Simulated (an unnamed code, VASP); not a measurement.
# Cross-check of CdO (Monteponite) between VASP and the unnamed code, part 2 of 2

Aim: how closely do two programs agree when they are given the same cell, functional and k mesh?

VASP 6.6.1 and the unnamed code.

So far: Set-up; the unnamed code: band structure, HSEsol.

### Step 3. VASP: band structure, HSEsol

Level of this step: HSEsol; plane waves and PAW (Cd, O) (VASP).

The same cell, functional, mesh and smearing now go to VASP, with its own data sets and cutoff.

Lines of VASP's logs that name or quote its potential files are left out.

Input file INCAR:

```
SYSTEM = CdO
PREC = Accurate
ENCUT = 520
EDIFF = 1E-06
NELM = 100
ISMEAR = 0
SIGMA = 0.02
LREAL = .FALSE.
ALGO = Normal
LHFCALC = .TRUE.
AEXX = 0.25
GGA = PS
HFSCREEN = 0.2
LASPH = .TRUE.
NBANDS = 15
PRECFOCK = Fast
LORBIT = 11
LWAVE = .FALSE.
LCHARG = .FALSE.
KPAR = 4
```

Input file POSCAR:

```
CdO
1.0
    0.0000000000      2.3495000000      2.3495000000
    2.3495000000      0.0000000000      2.3495000000
    2.3495000000      2.3495000000      0.0000000000
Cd O
1 1
Direct
    0.0000000000      0.0000000000      0.0000000000
    0.5000000000      0.5000000000      0.5000000000
```

Input file KPOINTS:

```
Automatic mesh
0
Gamma
5 5 5
0 0 0
```

Input file KPOINTS_OPT:

```
Line mode
6
Line-mode
Reciprocal
  0.00000000   0.00000000   0.00000000 GAMMA
  0.50000000   0.00000000   0.50000000 X

  0.50000000   0.00000000   0.50000000 X
  0.50000000   0.25000000   0.75000000 W

  0.50000000   0.25000000   0.75000000 W
  0.37500000   0.37500000   0.75000000 K

  0.37500000   0.37500000   0.75000000 K
  0.00000000   0.00000000   0.00000000 GAMMA

  0.00000000   0.00000000   0.00000000 GAMMA
  0.50000000   0.50000000   0.50000000 L

  0.50000000   0.50000000   0.50000000 L
  0.62500000   0.25000000   0.62500000 U

  0.62500000   0.25000000   0.62500000 U
  0.50000000   0.25000000   0.75000000 W

  0.50000000   0.25000000   0.75000000 W
  0.50000000   0.50000000   0.50000000 L

  0.50000000   0.50000000   0.50000000 L
  0.37500000   0.37500000   0.75000000 K

  0.62500000   0.25000000   0.62500000 U
  0.50000000   0.00000000   0.50000000 X
```

PAW data sets: Cd and O (PBE family, release 64).

The run is started by

```sh
$ mpirun -np 4 vasp_std
```

Numbers of over 12 decimals in the logs are rounded to 6 here.

The program printed:

```text
[banner, memory and clock lines left out]
running    4 mpi-ranks, on    1 nodes
 distrk:  each k-point on    1 cores,    4 groups
 distr:  one band on    1 cores,    1 groups

 POSCAR found type information on POSCAR CdO
 POSCAR found :  2 types and       2 ions
|                                                                             |
|               ----> ADVICE to this user running VASP <----                  |
|                                                                             |
|     You enforced a specific xc type in the INCAR file but a different       |
|     [... a line on the potential file left out ...]
|     I HOPE YOU KNOW WHAT YOU ARE DOING!                                     |
|                                                                             |

 LDA part: xc-table for (Slater+PW92), standard interpolation
 found WAVECAR, reading the header
 POSCAR, INCAR and KPOINTS ok, starting setup
 FFT: planning ... GRIDC
 FFT: planning ... GRID_SOFT
 FFT: planning ... GRID
 reading WAVECAR
 the WAVECAR file was read successfully
 initial charge from wavefunction
 entering main loop
       N       E                     dE             d eps       ncg     rms          rms(c)
DAV:   1    -0.105799170656E+02   -0.10580E+02   -0.40531E-01   300   0.534E+00    0.118E+00
DAV:   2    -0.105879494279E+02   -0.80324E-02   -0.15493E-02   335   0.156E+00    0.727E-01
DAV:   3    -0.105867994151E+02    0.11500E-02   -0.84033E-04   349   0.353E-01    0.446E-01
DAV:   4    -0.105863899939E+02    0.40942E-03   -0.16663E-04   307   0.155E-01    0.272E-01
DAV:   5    -0.105862729364E+02    0.11706E-03   -0.55847E-05   300   0.924E-02    0.164E-01
DAV:   6    -0.105862330109E+02    0.39926E-04   -0.20325E-05   300   0.496E-02    0.975E-02
DAV:   7    -0.105862202815E+02    0.12729E-04   -0.55775E-06   307   0.246E-02    0.583E-02
DAV:   8    -0.105862158782E+02    0.44033E-05   -0.14676E-06   150   0.138E-02    0.350E-02
DAV:   9    -0.105862144282E+02    0.14499E-05   -0.63749E-07   150   0.948E-03    0.211E-02
DAV:  10    -0.105862139383E+02    0.48999E-06   -0.17998E-07   150   0.505E-03
   1 F= -.10586214E+02 E0= -.10586214E+02  d E =-.156156E-12
 Start KPOINTS_OPT (optional k-point list driver)
k-point batch [1-10\60]
       N       E                     dE             ncg
DAV:   1     0.441391790898E+03   -0.56578E+04      308
DAV:   2    -0.102850507479E+04   -0.14699E+04      349
DAV:   3    -0.108457789989E+04   -0.56073E+02      349
DAV:   4    -0.108506163137E+04   -0.48373E+00      384
DAV:   5    -0.108506304755E+04   -0.14162E-02      391
DAV:   6    -0.108506305177E+04   -0.42200E-05      368
DAV:   7    -0.108506305179E+04   -0.27298E-07      304
[...]
k-point batch [51-60\60]
       N       E                     dE             ncg
DAV:   1     0.363632005576E+03   -0.76935E+04      308
DAV:   2    -0.103559285339E+04   -0.13992E+04      363
DAV:   3    -0.109220006522E+04   -0.56607E+02      349
DAV:   4    -0.109266834053E+04   -0.46828E+00      391
DAV:   5    -0.109266991138E+04   -0.15708E-02      391
DAV:   6    -0.109266991592E+04   -0.45339E-05      377
DAV:   7    -0.109266991593E+04   -0.17117E-07      297
```

From OUTCAR (step 3):

```text
ion  position               nearest neighbor table
   1  0.000  0.000  0.000-   2 2.35   2 2.35   2 2.35   2 2.35   2 2.35   2 2.35
   2  0.500  0.500  0.500-   1 2.35   1 2.35   1 2.35   1 2.35   1 2.35   1 2.35

  LATTYP: Found a face centered cubic cell.
 ALAT       =     4.6990000000

 Subroutine GETGRP returns: Found 48 space group operations
 (whereof 48 operations were pure point group operations)

The static configuration has the point symmetry O_h .

 Found     10 irreducible k-points:

   k-points           NKPTS =     10   k-points in BZ     NKDIM =    125   number of bands    NBANDS=     15

   dimension x,y,z NGX =    28 NGY =   28 NGZ =   28
   dimension x,y,z NGXF=    56 NGYF=   56 NGZF=   56

   ENCUT  =  520.0 eV  38.22 Ry    6.18 a.u.   6.18  6.18  6.18*2*pi/ulx,y,z

   NELECT =      18.0000    total number of electrons

 k-points in reciprocal lattice and weights: Automatic mesh
   0.00000000  0.00000000  0.00000000       0.008
   0.20000000  0.00000000  0.00000000       0.064
   0.40000000  0.00000000  0.00000000       0.064
   0.20000000  0.20000000  0.00000000       0.048
   0.40000000  0.20000000  0.00000000       0.192
  -0.40000000  0.20000000  0.00000000       0.192
  -0.20000000  0.20000000  0.00000000       0.096
   0.40000000  0.40000000  0.00000000       0.048
  -0.40000000  0.40000000  0.00000000       0.096
  -0.40000000  0.40000000  0.20000000       0.192

  exchange ACFDT corr.  =         0.00000000  see jH, gK, PRB 81, 115126

 average (electrostatic) potential at core
       1 -31.2194       2 -65.7365

 E-fermi :   0.8498

 k-point     1 :       0.0000    0.0000    0.0000
  band No.  band energies     occupation
    ...
      5      -6.3570      2.00000
      6      -6.3570      2.00000
      7      -0.4981      2.00000
      8      -0.4981      2.00000
      9      -0.4981      2.00000
     10       1.6832      0.00000
     11      17.3163      0.00000
     12      19.5697      0.00000
     13      19.5697      0.00000
     14      19.5697      0.00000
    ...

 k-point     2 :       0.2000    0.0000    0.0000
  band No.  band energies     occupation
    ...
      5      -6.3840      2.00000
      6      -6.3840      2.00000
      7      -2.3163      2.00000
      8      -0.0027      2.00000
      9      -0.0027      2.00000
     10       4.1144      0.00000
     11      13.8545      0.00000
     12      17.3566      0.00000
     13      17.3566      0.00000
     14      19.2070      0.00000
    ...

 k-point     3 :       0.4000    0.0000    0.0000
  band No.  band energies     occupation
    ...
      5      -6.1050      2.00000
      6      -6.1050      2.00000
      7      -3.2282      2.00000
      8       0.7512      2.00000
      9       0.7513      2.00000
     10       6.3691      0.00000
     11      10.5784      0.00000
     12      14.8837      0.00000
     13      14.8837      0.00000
     14      20.0949      0.00000
    ...

  energy-cutoff  :      520.00
  volume of cell :       25.94
      direct lattice vectors                 reciprocal lattice vectors
     0.000000000  2.349500000  2.349500000    -0.212811236  0.212811236  0.212811236
     2.349500000  0.000000000  2.349500000     0.212811236 -0.212811236  0.212811236
     2.349500000  2.349500000  0.000000000     0.212811236  0.212811236 -0.212811236

 POSITION                                       TOTAL-FORCE (eV/Angst)
 -----------------------------------------------------------------------------------
      0.00000      0.00000      0.00000        -0.000000      0.000000      0.000000
      2.34950      2.34950      2.34950         0.000000     -0.000000     -0.000000
 -----------------------------------------------------------------------------------
    total drift:                                0.000000      0.000000      0.000000

  FREE ENERGIE OF THE ION-ELECTRON SYSTEM (eV)
  ---------------------------------------------------
  free  energy   TOTEN  =       -10.5862139383 eV

  energy  without entropy=      -10.5862139383  energy(sigma->0) =      -10.58621394

 total charge
# of ion       s       p       d       tot
------------------------------------------
    1        0.304   0.253   9.688  10.245
    2        1.565   3.389   0.000   4.954
--------------------------------------------------
tot          1.869   3.642   9.688  15.199

[... 3 further parts left out ...]
```

Spin-orbit coupling is off here; it would split degenerate levels.

### Step 4. Side by side

Known differences besides the PAW data sets themselves: exact exchange at q = 0 is treated differently, which shows on coarse meshes; VASP keeps PBE cores, the unnamed code makes them for the functional; the data sets hold 26 valence electrons in the unnamed code (default PAW (the set named soft_2) files) and 18 in VASP; the cutoff is 420 eV in the unnamed code and 520 eV in VASP; VASP takes a coarser grid for exact exchange (PRECFOCK = Fast). Total energies have different zeros and are not compared.

Compared:

```
                     quantity  unnamed  VASP  difference
gap over the path points (eV)   0.831  0.805      +0.026
```

Levels at points of the path, from each program's valence-band top (eV; 4 filled, then empty):

```csv
k (reciprocal lattice),unnamed code,VASP
0.000 0.000 0.000,-7.28 -1.41 -1.41 -1.41 0.83,-7.24 -1.38 -1.38 -1.38 0.81
0.500 0.000 0.500,-6.52 -4.64 -2.49 -2.49 5.53,-6.48 -4.66 -2.48 -2.48 5.50
0.500 0.200 0.700,-6.63 -3.58 -2.96 -2.00 7.48,-6.60 -3.59 -2.96 -2.00 7.46
0.400 0.350 0.750,-6.80 -3.67 -3.08 -1.43 7.21,-6.76 -3.68 -3.08 -1.42 7.20
0.150 0.150 0.300,-7.11 -3.23 -1.64 -0.43 4.11,-7.07 -3.23 -1.62 -0.42 4.10
0.200 0.200 0.200,-7.30 -3.20 -0.90 -0.90 3.25,-7.26 -3.19 -0.88 -0.88 3.24
0.500 0.500 0.500,-6.97 -4.15 0.00 0.00 5.77,-6.93 -4.16 0.00 0.00 5.78
0.550 0.400 0.550,-6.97 -4.07 -1.00 -0.31 6.90,-6.93 -4.07 -1.00 -0.30 6.91
0.600 0.250 0.650,-6.80 -3.67 -3.08 -1.43 7.21,-6.76 -3.68 -3.08 -1.42 7.20
0.500 0.250 0.750,-6.64 -3.25 -3.25 -1.96 7.79,-6.60 -3.25 -3.25 -1.96 7.78
```

Among the levels compared (up to four filled and three empty ones at each point), filled levels agree within 41 meV and empty ones within 27 meV.

### Step 5. Results

- difference in gap over the path points (band structure, HSEsol): 0.026 eV

The difference in gap over the path points is 0.026 eV (band structure, HSEsol), within the 0.08 eV picked in this series as the mark of a large difference. How closely two codes agree says nothing of how well the functional describes the real material.

[Lines on the potential files, build, host, timing and source positions are cut from VASP's logs without a mark.]

[Logs are printed without paths, hosts, clocks, repeated set-up lines and the standing remarks that a program may print on its own settings, such as how far it seeks lower states.]

[Hosts, paths, dates, database ids (printed as entryN), source tags and the programs' standing remarks are cut or masked in the printed files.]
